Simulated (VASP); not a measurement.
# ZnCu2SnS4: a series over U

Aim: follow the moments and the gap of ZnCu2SnS4 as U grows. The start is a cell from a database of measured crystal structures.

Program: VASP 6.6.1. Level of theory: r2SCAN, spin-polarised from a ferromagnetic start; plane waves and PAW (Sn, Zn, Cu, S), in the first sound run; inputs show where later runs differ. Results are calculated unless marked as measured.

Report form: the programs' logs are mostly left out.

### 1. Starting point

It takes space group I-4 (No. 82, tetragonal). Conventional cell: a = 5.434 Å, b = 5.434 Å, c = 10.850 Å, α = 90.00°, β = 90.00°, γ = 90.00°. Nearest to Sn lie 4 S at 2.41 Å. Nearest to Zn lie 4 S at 2.33 Å. Nearest to Cu lie 4 S at 2.33 Å. Nearest to S lie 1 Zn at 2.33 Å and 2 Cu at 2.33 Å and 1 Sn at 2.41 Å. Farther neighbours and most contacts between anions are not listed.

As a file:

```xyz
8
Lattice="-2.7171 2.7171 5.4248 2.7171 -2.7171 5.4248 2.7171 2.7171 -5.4248" Properties=species:S:1:pos:R:3 pbc="T T T"
Sn    0.0000    0.0000    5.4248
Zn    2.7171    0.0000    2.7124
Cu    0.0000    2.7171    2.7124
Cu    0.0000    0.0000    0.0000
S     1.3944    1.3922    4.0338
S    -1.3922    1.3944    6.8158
S     1.3227    1.3249   -1.3910
S     4.1093    1.3227    1.3910
```

### 2. Series over U, start order fm, U 0

U penalises partly filled orbitals; repeating the run over U shows how far moments and gap depend on it.

Contents of INCAR:

```
SYSTEM = ZnCu2SnS4
PREC = Normal
ENCUT = 360
EDIFF = 1E-06
NELM = 150
ISMEAR = 0
SIGMA = 0.05
LREAL = .FALSE.
ALGO = Normal
METAGGA = R2SCAN
LASPH = .TRUE.
NBANDS = 40
ISPIN = 2
MAGMOM = 0 0 0.6 0.6 0 0 0 0
LMAXMIX = 4
LORBIT = 11
LWAVE = .FALSE.
LCHARG = .FALSE.
AMIX = 0.2
BMIX = 1E-04
AMIX_MAG = 0.8
BMIX_MAG = 1E-04
NEDOS = 1200
```

Contents of POSCAR:

```
ZnCu2SnS4
1.0
   -2.7171000000      2.7171000000      5.4248000000
    2.7171000000     -2.7171000000      5.4248000000
    2.7171000000      2.7171000000     -5.4248000000
Sn Zn Cu S
1 1 2 4
Direct
    0.5000000000      0.5000000000      0.0000000000
    0.2500000000      0.7500000000      0.5000000000
    0.7500000000      0.2500000000      0.5000000000
    0.0000000000      0.0000000000      0.0000000000
    0.6279900000      0.6283900000      0.5128000000
    0.8848100000      0.3720100000      0.0004000000
    0.1155900000      0.1151900000      0.4872000000
    0.3716100000      0.8844100000      0.9996000000
```

Contents of KPOINTS:

```
Automatic mesh
0
Gamma
5 5 5
0 0 0
```

Potentials, in the order of the species: Sn, Zn, Cu and S (PBE family, release 64).

The run is started by

```console
$ mpirun -np 1 vasp_std
```

It took 2.7 min on 1 MPI rank of Intel Xeon 6975P-C (Granite Rapids), shared host; peak memory 0.29 GiB.

The gap is read on the k-mesh alone, so it is an upper bound where the band edges lie off the mesh. The PAW data sets were made with PBE, which is usual practice but a small mismatch for other functionals. The data set Sn keeps the semicore shell frozen, which is cheaper and a little less accurate.

Numbers from this step:

* electronic steps: 17
* electrons: 62
* free energy (TOTEN): -91.9118 eV
* Fermi energy: 4.483 eV
* metallic: no
* gap on the k-mesh: 0.6202 eV
* least direct gap on the k-mesh: 0.6202 eV

The spin moment in the PAW sphere vanishes on all atoms.

Force by atom:

```csv
atom,x (eV/Å),y (eV/Å),z (eV/Å),size
Sn1,0.000,0.000,0.000,0.000
Zn2,0.000,0.000,0.000,0.000
Cu3,0.000,0.000,0.000,0.000
Cu4,0.000,0.000,0.000,0.000
S5,0.096,0.422,-0.139,0.455
S6,-0.422,0.096,0.139,0.455
S7,-0.096,-0.422,-0.139,0.455
S8,0.422,-0.096,0.139,0.455
```

Energy at zero smearing: -91.91183 eV.

### 3. Series over U, start order AFM, U 0

This step: r2SCAN, spin-polarised from an antiferromagnetic start; plane waves and PAW (Sn, Zn, Cu, S) (VASP 6.6.1).

Edit INCAR of step 2 so:

```diff
@@ -13,3 +13,3 @@
 ISPIN = 2
-MAGMOM = 0 0 0.6 0.6 0 0 0 0
+MAGMOM = 0 0 0.6 -0.6 0 0 0 0
 LMAXMIX = 4
```

POSCAR is that of step 2.

KPOINTS is that of step 2.

The run is started by

```console
$ mpirun -np 1 vasp_std
```

The job ended after 2.8 min (1 MPI rank; peak memory 0.29 GiB).

Numbers from this step:

- electronic steps: 18
- gap on the k-mesh: 0.6207 eV
- least direct gap on the k-mesh: 0.6207 eV

Force by atom:

```csv
atom,x (eV/Å),y (eV/Å),z (eV/Å),size
Sn1,0.000,0.000,0.000,0.000
Zn2,0.000,0.000,0.000,0.000
Cu3,0.000,0.000,0.000,0.000
Cu4,0.000,0.000,0.000,0.000
S5,0.096,0.422,-0.140,0.455
S6,-0.422,0.096,0.140,0.455
S7,-0.096,-0.422,-0.140,0.455
S8,0.422,-0.096,0.140,0.455
```

Energy at zero smearing: -91.91182 eV.

The run ends at a pressure of -0.37 GPa, with forces up to 0.46 eV/Å.

### 4. Series over U, start order fm, U 3

This step: r2SCAN, DFT+U (Cu d 3 eV), spin-polarised from a ferromagnetic start; plane waves and PAW (Sn, Zn, Cu, S) (VASP 6.6.1).

Edit INCAR of step 3 so:

```diff
@@ -13,3 +13,9 @@
 ISPIN = 2
-MAGMOM = 0 0 0.6 -0.6 0 0 0 0
+MAGMOM = 0 0 0.6 0.6 0 0 0 0
+LDAU = .TRUE.
+LDAUTYPE = 2
+LDAUL = -1 -1 2 -1
+LDAUU = 0 0 3 0
+LDAUJ = 0 0 0 0
+LDAUPRINT = 1
 LMAXMIX = 4
```

POSCAR is that of step 3.

KPOINTS is that of step 3.

The run is started by

```console
$ mpirun -np 1 vasp_std
```

Run time: 2.9 min. Hardware: 1 MPI rank; peak memory 0.3 GiB.

Energy at zero smearing: -90.12573 eV.

The run ends at a pressure of -0.34 GPa, with forces up to 0.33 eV/Å.

### 5. Series over U, start order AFM, U 3

This step: r2SCAN, DFT+U (Cu d 3 eV), spin-polarised from an antiferromagnetic start; plane waves and PAW (Sn, Zn, Cu, S) (VASP 6.6.1).

Edit INCAR of step 4 so:

```diff
@@ -13,3 +13,3 @@
 ISPIN = 2
-MAGMOM = 0 0 0.6 0.6 0 0 0 0
+MAGMOM = 0 0 0.6 -0.6 0 0 0 0
 LDAU = .TRUE.
```

POSCAR is that of step 4.

KPOINTS is that of step 4.

The run is started by

```console
$ mpirun -np 1 vasp_std
```

Run time: 2.7 min. Hardware: 1 MPI rank; peak memory 0.29 GiB.

Energy at zero smearing: -90.12573 eV.

The run ends at a pressure of -0.38 GPa, with forces up to 0.33 eV/Å.

### 6. Series over U, start order fm, U 5

This step: r2SCAN, DFT+U (Cu d 5 eV), spin-polarised from a ferromagnetic start; plane waves and PAW (Sn, Zn, Cu, S) (VASP 6.6.1).

Edit INCAR of step 5 so:

```diff
@@ -13,3 +13,3 @@
 ISPIN = 2
-MAGMOM = 0 0 0.6 -0.6 0 0 0 0
+MAGMOM = 0 0 0.6 0.6 0 0 0 0
 LDAU = .TRUE.
@@ -17,3 +17,3 @@
 LDAUL = -1 -1 2 -1
-LDAUU = 0 0 3 0
+LDAUU = 0 0 5 0
 LDAUJ = 0 0 0 0
```

POSCAR is that of step 5.

KPOINTS is that of step 5.

The run is started by

```console
$ mpirun -np 1 vasp_std
```

It took 2.8 min on 1 MPI rank; peak memory 0.29 GiB.

The density of states has structure finer than the step of the table below, so its rows give means over 1 eV, whole bins alone (the curve runs from -12.0 to 8.32 eV). Peaks (eV: height): total -7.0: 33.5, -3.7: 25.3, -3.3: 15.8, -2.3: 21.4; Sn s -7.9: 4.16, -6.7: 0.529, 2.1: 1.39; Sn p -4.3: 0.844, 3.6: 0.759, 4.0: 1.56, 4.4: 0.817; Zn s -5.7: 0.871, 3.9: 0.514, 4.4: 0.394, 5.0: 0.426; Zn p -3.3: 0.354, -3.1: 0.445, 6.1: 0.329, 6.5: 0.348.

Means over bins of 0.081 eV. Table of density of states by energy, zero at the valence-band top; means over each step; 7 of 11 lines; values in states/eV/cell:

```csv
energy (eV),total,Sn s,Sn p,Zn s,Zn p,Zn d,Cu s
-9,0,0,0,0,0,0,0
-8,2.00,0.723,7.1e-4,0.0186,0.0109,0.336,0.00893
-7,9.94,0.133,0.0488,0.0102,0.00604,8.58,0.0263
-6,1.90,0.0112,0.108,0.256,0.00487,0.0845,0.0374
-5,4.31,0.00997,0.390,0.0672,0.0476,0.144,0.235
-4,9.81,0.00850,0.519,0.0318,0.0674,0.144,0.167
-3,6.17,0.0165,0.103,0.00393,0.160,0.316,0.0467
-2,11.3,0.0473,0.159,0.0293,0.0584,0.0574,0.0370
-1,7.06,0.0226,0.0977,0.0255,0.0663,0.0699,0.0304
0,1.53,0.00198,0.0137,0.00143,0.00990,0.0258,0.00107
1,0.0160,0.00258,0,5.8e-4,0,3.2e-5,1.0e-3
2,1.98,0.445,0.0119,0.0105,0.0109,0.0139,0.0140
3,1.27,0.00164,0.188,0.0412,0.0272,0.0133,0.0150
4,4.49,0.0227,0.724,0.255,0.0669,0.0316,0.124
5,3.06,0.0192,0.328,0.147,0.0565,0.0267,0.156
6,5.20,0.0144,0.290,0.0864,0.207,0.0514,0.441
7,1.98,0.00223,0.148,0.0112,0.0979,0.0213,0.0611
```

Energy at zero smearing: -89.07902 eV.

### 7. Series over U, start order AFM, U 5

This step: r2SCAN, DFT+U (Cu d 5 eV), spin-polarised from an antiferromagnetic start; plane waves and PAW (Sn, Zn, Cu, S) (VASP 6.6.1).

Edit INCAR of step 6 so:

```diff
@@ -13,3 +13,3 @@
 ISPIN = 2
-MAGMOM = 0 0 0.6 0.6 0 0 0 0
+MAGMOM = 0 0 0.6 -0.6 0 0 0 0
 LDAU = .TRUE.
```

POSCAR is that of step 6.

KPOINTS is that of step 6.

The run is started by

```console
$ mpirun -np 1 vasp_std
```

It took 2.7 min on 1 MPI rank; peak memory 0.3 GiB.

Energy at zero smearing: -89.07902 eV.

The run ends at a pressure of -0.42 GPa, with forces up to 0.27 eV/Å.

### 8. Series over U, start order fm, U 6

This step: r2SCAN, DFT+U (Cu d 6 eV), spin-polarised from a ferromagnetic start; plane waves and PAW (Sn, Zn, Cu, S) (VASP 6.6.1).

Edit INCAR of step 7 so:

```diff
@@ -13,8 +13,8 @@
 ISPIN = 2
-MAGMOM = 0 0 0.6 -0.6 0 0 0 0
+MAGMOM = 0 0 0.6 0.6 0 0 0 0
 LDAU = .TRUE.
-LDAUTYPE = 2
+LDAUTYPE = 4
 LDAUL = -1 -1 2 -1
-LDAUU = 0 0 5 0
-LDAUJ = 0 0 0 0
+LDAUU = 0 0 6 0
+LDAUJ = 0 0 0.5 0
 LDAUPRINT = 1
```

POSCAR is that of step 7.

KPOINTS is that of step 7.

The run is started by

```console
$ mpirun -np 1 vasp_std
```

The job ended after 2.8 min (1 MPI rank; peak memory 0.29 GiB).

Energy at zero smearing: -88.83525 eV.

The run ends at a pressure of -0.32 GPa, with forces up to 0.25 eV/Å.

### 9. Series over U, start order AFM, U 6

This step: r2SCAN, DFT+U (Cu d 6 eV), spin-polarised from an antiferromagnetic start; plane waves and PAW (Sn, Zn, Cu, S) (VASP 6.6.1).

Edit INCAR of step 8 so:

```diff
@@ -13,3 +13,3 @@
 ISPIN = 2
-MAGMOM = 0 0 0.6 0.6 0 0 0 0
+MAGMOM = 0 0 0.6 -0.6 0 0 0 0
 LDAU = .TRUE.
```

POSCAR is that of step 8.

KPOINTS is that of step 8.

The run is started by

```console
$ mpirun -np 1 vasp_std
```

Wall time 2.8 min (1 MPI rank); peak memory 0.29 GiB.

The density of states has structure finer than the step of the table below, so its rows give means over 1 eV, whole bins alone (the curve runs from -12.0 to 8.33 eV). Peaks (eV: height): total -7.0: 31.2, -3.7: 23.5, -3.1: 15.1, -2.4: 20.6; Sn s -7.8: 3.98, -6.7: 0.518, 2.2: 1.46, 2.4: 0.691; Sn p -4.2: 0.81, 3.7: 0.902, 4.0: 1.53, 4.4: 0.790; Zn s -5.6: 0.807, 3.7: 0.491, 4.0: 0.409, 4.4: 0.475; Zn p -3.1: 0.442, 6.1: 0.359, 6.5: 0.356, 6.7: 0.331.

Means over bins of 0.081 eV. Density of states against energy, zero at the valence-band top; means over each step; 7 of 11 lines; values in states/eV/cell:

```csv
energy (eV),total,Sn s,Sn p,Zn s,Zn p,Zn d,Cu s
-9,0,0,0,0,0,0,0
-8,2.00,0.726,6.8e-4,0.0187,0.0110,0.337,0.00894
-7,9.89,0.127,0.0485,0.00994,0.00603,8.54,0.0254
-6,1.79,0.0166,0.0971,0.236,0.00402,0.130,0.0299
-5,4.30,0.0103,0.384,0.0853,0.0466,0.139,0.227
-4,10.0,0.00834,0.520,0.0330,0.0648,0.146,0.175
-3,6.49,0.0189,0.106,0.00478,0.155,0.308,0.0490
-2,11.2,0.0464,0.176,0.0314,0.0662,0.0668,0.0411
-1,6.83,0.0213,0.0956,0.0241,0.0678,0.0728,0.0302
0,1.50,0.00189,0.0135,0.00137,0.00999,0.0264,0.00103
1,0.0160,0.00261,0,5.5e-4,0,4.9e-5,9.9e-4
2,1.95,0.439,0.0119,0.0102,0.0106,0.0137,0.0138
3,1.16,0.00846,0.168,0.0311,0.0246,0.0125,0.0119
4,4.50,0.0224,0.723,0.263,0.0674,0.0317,0.120
5,2.98,0.0183,0.343,0.145,0.0526,0.0253,0.137
6,5.19,0.0152,0.285,0.0899,0.201,0.0517,0.453
7,2.22,0.00264,0.161,0.0128,0.113,0.0238,0.0707
```

Energy at zero smearing: -88.83525 eV.

### 10. Series over U, start order fm, U 8

This step: r2SCAN, DFT+U (Cu d 8 eV), spin-polarised from a ferromagnetic start; plane waves and PAW (Sn, Zn, Cu, S) (VASP 6.6.1).

Edit INCAR of step 9 so:

```diff
@@ -13,8 +13,8 @@
 ISPIN = 2
-MAGMOM = 0 0 0.6 -0.6 0 0 0 0
+MAGMOM = 0 0 0.6 0.6 0 0 0 0
 LDAU = .TRUE.
-LDAUTYPE = 4
+LDAUTYPE = 2
 LDAUL = -1 -1 2 -1
-LDAUU = 0 0 6 0
-LDAUJ = 0 0 0.5 0
+LDAUU = 0 0 8 0
+LDAUJ = 0 0 0 0
 LDAUPRINT = 1
```

POSCAR is that of step 9.

KPOINTS is that of step 9.

The run is started by

```console
$ mpirun -np 1 vasp_std
```

Wall time 2.8 min (1 MPI rank); peak memory 0.29 GiB.

Energy at zero smearing: -87.72429 eV.

The run ends at a pressure of -0.31 GPa, with forces up to 0.18 eV/Å.

### 11. Series over U, start order AFM, U 8

This step: r2SCAN, DFT+U (Cu d 8 eV), spin-polarised from an antiferromagnetic start; plane waves and PAW (Sn, Zn, Cu, S) (VASP 6.6.1).

Edit INCAR of step 10 so:

```diff
@@ -13,3 +13,3 @@
 ISPIN = 2
-MAGMOM = 0 0 0.6 0.6 0 0 0 0
+MAGMOM = 0 0 0.6 -0.6 0 0 0 0
 LDAU = .TRUE.
```

POSCAR is that of step 10.

KPOINTS is that of step 10.

The run is started by

```console
$ mpirun -np 1 vasp_std
```

Elapsed: 2.8 min, on 1 MPI rank; peak memory 0.29 GiB.

Energy at zero smearing: -87.72429 eV.

The run ends at a pressure of -0.30 GPa, with forces up to 0.18 eV/Å.

### 12. Summary

This step: DFT+U series, r2SCAN; plane waves and PAW (VASP 6.6.1).

Derived from the runs above.

Energies at different U are not comparable. U series, by row:

```csv
U (eV),J (eV),LDAUTYPE,start,energy (eV/atom),mean moment (μB),gap on the mesh (eV),pressure (GPa)
0,0,-,fm,-11.49,0,0.6202,-0.4469
0,0,-,afm,-11.49,0,0.6207,-0.3687
3,0,2,fm,-11.27,0,0.9155,-0.3403
3,0,2,afm,-11.27,0,0.9153,-0.3793
5,0,2,fm,-11.13,0,1.107,-0.3067
5,0,2,afm,-11.13,0,1.106,-0.4174
6,0.5,4,fm,-11.1,0,1.153,-0.3155
6,0.5,4,afm,-11.1,0,1.153,-0.3395
8,0,2,fm,-10.97,0,1.372,-0.3119
8,0,2,afm,-10.97,0,1.372,-0.2988
```

### 13. Results

- U = 0 eV, J = 0 eV, fm start: mean size of the moments 0.00 μB
- U = 0 eV, J = 0 eV, afm start: mean size of the moments 0.00 μB
- U = 3 eV, J = 0 eV, fm start: mean size of the moments 0.00 μB
- U = 3 eV, J = 0 eV, afm start: mean size of the moments 0.00 μB
- U = 5 eV, J = 0 eV, fm start: mean size of the moments 0.00 μB
- U = 5 eV, J = 0 eV, afm start: mean size of the moments 0.00 μB
- U = 6 eV, J = 0.5 eV, fm start: mean size of the moments 0.00 μB
- U = 6 eV, J = 0.5 eV, afm start: mean size of the moments 0.00 μB
- U = 8 eV, J = 0 eV, fm start: mean size of the moments 0.00 μB
- U = 8 eV, J = 0 eV, afm start: mean size of the moments 0.00 μB

For the ferromagnetic start without J, from U = 0 to 8 eV the mean moment goes from 0.00 to 0.00 μB, the gap on the mesh from 0.62 to 1.37 eV, and the pressure goes from -0.4 to -0.3 GPa. A jump between neighbouring rows can also mean that the runs ended in different spin or orbital states. U acts inside the PAW spheres, so the same number means something else in a code with other projectors.

[Lines on the potential files, build, host, timing and source positions are cut from VASP's logs without a mark.]

[Logs are printed without paths, hosts, clocks, repeated set-up lines and the standing remarks that a program may print on its own settings, such as how far it seeks lower states.]

[Hosts, paths, dates, database ids (printed as entryN), source tags and the programs' standing remarks are cut or masked in the printed files.]

[Runs that stopped without an error message from VASP are left out.]

[In band tables of VASP the shares of atoms and orbitals are scaled to a sum of 1 inside the atoms' spheres.]
